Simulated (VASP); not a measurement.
# Y4BiO4 in VASP: settings compared, part 2 of 2

VASP 6.6.1. The steps go on from the part before.

## 3. Relaxation of the atoms, revPBE+D2

Input file INCAR:

```
SYSTEM = Y4BiO4
PREC     = Accurate       ! precision mode
ENCUT    = 520            ! plane-wave cutoff, eV
EDIFF    = 1E-6           ! SCF threshold, eV
ISMEAR   = -1             ! smearing method
SIGMA    = 0.05           ! smearing width, eV
LREAL    = .False.        ! projectors in reciprocal space
LASPH    = .True.         ! aspherical terms in the spheres
NELM     = 60             ! most SCF steps
ALGO     = Normal         ! electronic algorithm
ISIF     = 2              ! what is computed and relaxed
LWAVE    = .False.        ! write WAVECAR
LCHARG   = .False.        ! write CHGCAR
LDIPOL   = .True.       
IDIPOL   = 3            
DIPOL    = 0.5 0.5 0.500
GGA      = RE             ! functional
IVDW     = 1              ! dispersion correction
IBRION   = 2              ! ionic algorithm
NSW      = 60             ! ionic steps
EDIFFG   = -0.02          ! ionic threshold
```

Input file KPOINTS:

```
Automatic mesh
0
Gamma
  5 5 1
  0 0 0
```

Input file POSCAR:

```
Y4BiO4
1.0
    3.8712194000      0.0000000000      0.0000000000
    0.0000000000      3.8712194000      0.0000000000
    0.0000000000      0.0000000000     23.9344755692
Y O Bi
4 4 1
Selective dynamics
Direct
    0.5000000000      0.5000000000      0.3133555184  F F F
    0.0000000000      0.0000000000      0.4051965409  F F F
    0.0000000000      0.0000000000      0.5948034591  T T T
    0.5000000000      0.5000000000      0.6866444816  T T T
    0.5000000000      0.0000000000      0.3592760297  F F F
    0.0000000000      0.5000000000      0.3592760297  F F F
    0.0000000000      0.5000000000      0.6407239703  T T T
    0.5000000000      0.0000000000      0.6407239703  T T T
    0.5000000000      0.5000000000      0.5000000000  T T T
```

Potentials or basis: VASP PAW PBE potentials, release 64 (Y_sv, O, Bi_d).

The run is started by

```
$ cat potpaw_PBE.64/Y_sv/POTCAR potpaw_PBE.64/O/POTCAR potpaw_PBE.64/Bi_d/POTCAR > POTCAR
$ mpirun -np 1 vasp_std > vasp.out
```

OUTCAR:

```text
SYSTEM = Y4BiO4
   PREC = Accurate
   ENCUT = 520
   EDIFF = 1E-6
   ISMEAR = -1
   LREAL = .False.
   LASPH = .True.
   NELM = 60
   ISIF = 2
   GGA = RE
   IVDW = 1
   IBRION = 2
   NSW = 60
   EDIFFG = -0.02
  IVDW =   1

 ion  position               nearest neighbor table
   1  0.500  0.500  0.313-   5 2.23   6 2.23   5 2.23   6 2.23   2 3.51   2 3.51   2 3.51   2 3.51

   2  0.000  0.000  0.405-   5 2.23   6 2.23   6 2.23   5 2.23   1 3.51   1 3.51   1 3.51   1 3.51
                             9 3.56   9 3.56   9 3.56   9 3.56
   3  0.000  0.000  0.595-   7 2.23   8 2.23   7 2.23   8 2.23   4 3.51   4 3.51   4 3.51   4 3.51
                             9 3.56   9 3.56   9 3.56   9 3.56
   4  0.500  0.500  0.687-   7 2.23   8 2.23   8 2.23   7 2.23   3 3.51   3 3.51   3 3.51   3 3.51

   5  0.500  0.000  0.359-   2 2.23   2 2.23   1 2.23   1 2.23
   6  0.000  0.500  0.359-   2 2.23   2 2.23   1 2.23   1 2.23
   7  0.000  0.500  0.641-   3 2.23   3 2.23   4 2.23   4 2.23
   8  0.500  0.000  0.641-   3 2.23   3 2.23   4 2.23   4 2.23
   9  0.500  0.500  0.500-   2 3.56   3 3.56   2 3.56   3 3.56   2 3.56   3 3.56   2 3.56   3 3.56

  LATTYP: Found a simple tetragonal cell.
 ALAT       =     3.8712194000
 C/A-ratio  =     6.1826709096

  Lattice vectors:

 A1 = (   3.8712194000,   0.0000000000,   0.0000000000)
 A2 = (   0.0000000000,   3.8712194000,   0.0000000000)
 A3 = (   0.0000000000,   0.0000000000,  23.9344755692)

Analysis of symmetry for initial positions (statically):
=====================================================================
 Subroutine PRICEL returns:
 Original cell was already a primitive cell.

 Routine SETGRP: Setting up the symmetry group for a
 simple tetragonal supercell.

 Subroutine GETGRP returns: Found 16 space group operations
 (whereof 16 operations were pure point group operations)
 out of a pool of 16 trial point group operations.

The static configuration has the point symmetry D_4h.

Analysis of symmetry for dynamics (positions and initial velocities):
=====================================================================
 Subroutine PRICEL returns:
 Original cell was already a primitive cell.

 Routine SETGRP: Setting up the symmetry group for a
 simple tetragonal supercell.

 Subroutine GETGRP returns: Found 16 space group operations
[... 156 lines left out ...]
  ---------------------------------------------------
  ext. energy  EPLUGINS =         0.00000000
  ---------------------------------------------------
  free energy    TOTEN  =       -70.36017968 eV

  energy without entropy =      -70.32673173  energy(sigma->0) =      -70.34345571

------------------------ aborting loop because EDIFF is reached ----------------------------------------

  DFT-D2 method for vdW energy calculation

  Number of pair interactions contributing to vdW energy:   64820
[... 132 lines left out ...]
  FREE ENERGIE OF THE ION-ELECTRON SYSTEM (eV)
  ---------------------------------------------------
  free  energy   TOTEN  =       -75.1756203748 eV

  energy  without entropy=      -75.1413566590  energy(sigma->0) =      -75.15848852

[... ionic steps 4 to 13 ...]

--------------------------------------- Ionic step       14  -------------------------------------------

 number of electron      83.0000002 magnetization

------------------------ aborting loop because EDIFF is reached ----------------------------------------

 vacuum level on the upper side and lower side of the slab       (xc-potential included)        -0.036         0.024

  DFT-D2 method for vdW energy calculation

  Number of pair interactions contributing to vdW energy:   64828

  Edisp (eV):   -4.77315
[... 81 lines left out ...]
  FREE ENERGIE OF THE ION-ELECTRON SYSTEM (eV)
  ---------------------------------------------------
  free  energy   TOTEN  =       -75.1796447190 eV

  energy  without entropy=      -75.1436017846  energy(sigma->0) =      -75.16162325

 dipolmoment           0.000000      0.000000      0.001543 electrons x Angstroem

--------------------------------------- Ionic step       16  -------------------------------------------

 number of electron      83.0000002 magnetization

 dipolmoment           0.000000      0.000000     -0.003947 electrons x Angstroem

 Free energy of the ion-electron system (eV)
  ---------------------------------------------------
  ext. energy  EPLUGINS =         0.00000000
  ---------------------------------------------------
  free energy    TOTEN  =       -70.40760310 eV

  energy without entropy =      -70.37185740  energy(sigma->0) =      -70.38973025

 E-fermi :   0.7964     XC(G=0):  -5.6875

 val. band max:        0.7650901758   @ k =   0.4000   0.0000   0.0000
 cond. band min:       0.8123977189   @ k =   0.4000   0.0000   0.0000
 fundamental gap:      0.0473075430
 Fermi energy:         0.7964245463

 k-point     1 :       0.0000    0.0000    0.0000
  band No.  band energies     occupation
      1     -43.1890      2.00000
      2     -43.0742      2.00000
      3     -42.8900      2.00000
      4     -42.7460      2.00000
      5     -23.8018      2.00000
      6     -23.7954      2.00000
[... 301 lines left out ...]
     48       2.1926      0.00000
     49       2.2349      0.00000

------------------------ aborting loop because EDIFF is reached ----------------------------------------

 vacuum level on the upper side and lower side of the slab       (xc-potential included)        -0.120        -0.123

  DFT-D2 method for vdW energy calculation

  Number of pair interactions contributing to vdW energy:   64828

  Edisp (eV):   -4.77250
[... 32 lines left out ...]
  FREE ENERGIE OF THE ION-ELECTRON SYSTEM (eV)
  ---------------------------------------------------
  free  energy   TOTEN  =       -75.1801030620 eV

  energy  without entropy=      -75.1443573600  energy(sigma->0) =      -75.16223021

 reached required accuracy - stopping structural energy minimisation

 vacuum level on the upper side and lower side of the slab         4.711         4.728
```

OSZICAR:

```text
N       E                     dE             d eps       ncg     rms          rms(c)
DAV:   1     0.802403726384E+03    0.80240E+03   -0.40797E+04   644   0.154E+03
DAV:   2     0.208802902884E+02   -0.78152E+03   -0.76128E+03   737   0.422E+02
DAV:   3    -0.777654371795E+02   -0.98646E+02   -0.98015E+02   808   0.146E+02
[... 192 lines left out ...]
DAV:   6    -0.704076285335E+02    0.12100E-03   -0.11409E-03   712   0.105E-01    0.114E-01
DAV:   7    -0.704076604442E+02   -0.31911E-04   -0.10389E-04   791   0.328E-02    0.134E-01
DAV:   8    -0.704076505027E+02    0.99415E-05   -0.74146E-06   727   0.111E-02    0.115E-01
DAV:   9    -0.704076022767E+02    0.48226E-04   -0.17128E-04   566   0.255E-02    0.906E-03
DAV:  10    -0.704076031032E+02   -0.82653E-06   -0.41715E-06   582   0.724E-03
  16 F= -.75180103E+02 E0= -.75162230E+02  d E =-.458343E-03
```

It took 50 min on 1 thread of AMD EPYC, shared host; peak memory 0.46 GiB.

What came out:

- Free energy: -75.1801 eV
- Energy gained by relaxing: 5.4 meV/atom
- Ionic steps: 16
- Band gap on the k mesh: none (metal or under the smearing width)
- Dispersion energy per atom: -0.530 eV

Step by step:
| step | energy change (eV) | largest force (eV/Å) | pressure (GPa) |
| --- | --- | --- | --- |
| 1 | 0.0000 | 0.7327 | 0.06 |
| 2 | -0.0443 | 0.5197 | 0.18 |
| 3 | -0.0443 | 0.5171 | 0.18 |
| 4 | -0.0447 | 0.5163 | 0.22 |
| 5 | -0.0448 | 0.5163 | 0.24 |
| 6 | -0.0448 | 0.5157 | 0.26 |
| 7 | -0.0451 | 0.5154 | 0.26 |
| 8 | -0.0459 | 0.5149 | 0.28 |
| 9 | -0.0460 | 0.5140 | 0.33 |
| 10 | -0.0462 | 0.5145 | 0.31 |
| 11 | -0.0465 | 0.5147 | 0.32 |
| 12 | -0.0473 | 0.5163 | 0.35 |
| 13 | -0.0482 | 0.5207 | 0.41 |
| 14 | -0.0477 | 0.5404 | 0.53 |
| 15 | -0.0483 | 0.5278 | 0.45 |
| 16 | -0.0488 | 0.5455 | 0.44 |

Final structure:
```
Y O Bi
1.0
     3.87122    0.00000    0.00000
     0.00000    3.87122    0.00000
     0.00000    0.00000   23.93448
Y O Bi
4 4 1
Direct
  0.50000 0.50000 0.31336
  0.00000 0.00000 0.40520
  0.00000 0.00000 0.59075
  0.50000 0.50000 0.68196
  0.50000 0.00000 0.35928
  0.00000 0.50000 0.35928
  0.00000 0.50000 0.63912
  0.50000 0.00000 0.63912
  0.50000 0.50000 0.49878
```

Levels at points of the mesh, in eV from the Fermi level:
```csv
k point,band 38,band 39,band 40,band 41,band 42,band 43,band 44,band 45
"(0.00, 0.00, 0.00)",-4.40,-2.88,-0.94,-0.74,0.12,0.12,1.13,1.83
```

Caveat: atom-pairwise D2, TS and ULG terms overbind metals; the PAW data sets were made with another functional, which shifts forces and pressure a little; spin-orbit coupling is left out, which moves the levels of the heavy elements; an odd number of electrons without spin polarisation forces a metal; a magnetic or distorted state may lie lower.

## 4. Relaxation of the atoms, revPBE+D3

INCAR, as its differences from that of step 3:

```diff
@@ -17,3 +17,3 @@
 GGA      = RE             ! functional
-IVDW     = 1              ! dispersion correction
+IVDW     = 11             ! dispersion correction
 IBRION   = 2              ! ionic algorithm
```

KPOINTS is that of step 3.

POSCAR is that of step 3.

The run is started by

```
$ cat potpaw_PBE.64/Y_sv/POTCAR potpaw_PBE.64/O/POTCAR potpaw_PBE.64/Bi_d/POTCAR > POTCAR
$ mpirun -np 1 vasp_std > vasp.out
```

Wall time 70 min (1 thread of AMD EPYC, shared host); peak memory 0.47 GiB.

Results (log left out):

```
Free energy                : -72.8378 eV
Energy gained by relaxing  : 8.0 meV/atom
Ionic steps                : 20
Band gap on the k mesh     : none (metal or under the smearing width)
Dispersion energy per atom : -0.270 eV
```

Step by step:
```tsv
step	energy change (eV)	largest force (eV/Å)	pressure (GPa)
1	0.0000	1.0832	0.58
2	-0.0550	0.8019	0.48
3	-0.0551	0.7956	0.48
4	-0.0551	0.7929	0.48
5	-0.0558	0.7940	0.48
6	-0.0574	0.7966	0.47
7	-0.0586	0.8030	0.45
8	-0.0589	0.8024	0.46
9	-0.0600	0.8004	0.49
10	-0.0617	0.7973	0.55
11	-0.0636	0.7928	0.68
12	-0.0637	0.7912	0.73
13	-0.0654	0.7816	0.73
14	-0.0692	0.7529	0.76
15	-0.0706	0.6945	0.81
16	-0.0711	0.7145	0.79
17	-0.0715	0.7118	0.75
18	-0.0715	0.7126	0.76
19	-0.0715	0.7125	0.76
20	-0.0716	0.7147	0.78
```

Final structure:
```cif
data_structure
_symmetry_space_group_name_H-M 'P 1'
_symmetry_Int_Tables_number 1
_cell_length_a 3.8712
_cell_length_b 3.8712
_cell_length_c 23.9345
_cell_angle_alpha 90.000
_cell_angle_beta 90.000
_cell_angle_gamma 90.000
_cell_volume 358.69
loop_
_atom_site_label
_atom_site_type_symbol
_atom_site_fract_x
_atom_site_fract_y
_atom_site_fract_z
_atom_site_occupancy
Y1 Y 0.50000 0.50000 0.31336 1
Y2 Y 0.00000 0.00000 0.40520 1
Y3 Y 0.00000 0.00000 0.58683 1
Y4 Y 0.50000 0.50000 0.67953 1
O1 O 0.50000 0.00000 0.35928 1
O2 O 0.00000 0.50000 0.35928 1
O3 O 0.00000 0.50000 0.63637 1
O4 O 0.50000 0.00000 0.63637 1
Bi1 Bi 0.50000 0.50000 0.49716 1
```

Levels at points of the mesh, in eV from the Fermi level:
| k point | band 39 | band 40 | band 41 | band 42 | band 43 | band 44 |
| --- | --- | --- | --- | --- | --- | --- |
| (0.00, 0.00, 0.00) | -2.83 | -0.94 | -0.73 | 0.06 | 0.06 | 1.07 |

Caveat: the PAW data sets were made with another functional, which shifts forces and pressure a little; spin-orbit coupling is left out, which moves the levels of the heavy elements; an odd number of electrons without spin polarisation forces a metal; a magnetic or distorted state may lie lower.

## 5. The runs side by side

| level | gap on the mesh (eV) |
| --- | --- |
| revPBE | none |
| revPBE+D2 | none |
| revPBE+D3 | none |

Alike in all rows: task relaxation of the atoms; potentials or basis VASP PAW PBE potentials, release 64 (Y_sv, O, Bi_d); no spin polarisation; cell atoms relaxed; k mesh 5 × 5 × 1; cutoff (eV) 520; smearing fermi-dirac 0.05 eV.

Caveats: the PAW data sets were made with another functional, which shifts forces and pressure a little; spin-orbit coupling is left out, which moves the levels of the heavy elements; an odd number of electrons without spin polarisation forces a metal; a magnetic or distorted state may lie lower; atom-pairwise D2, TS and ULG terms overbind metals (some runs).

Absolute energies hang on the potentials; compare differences alone.
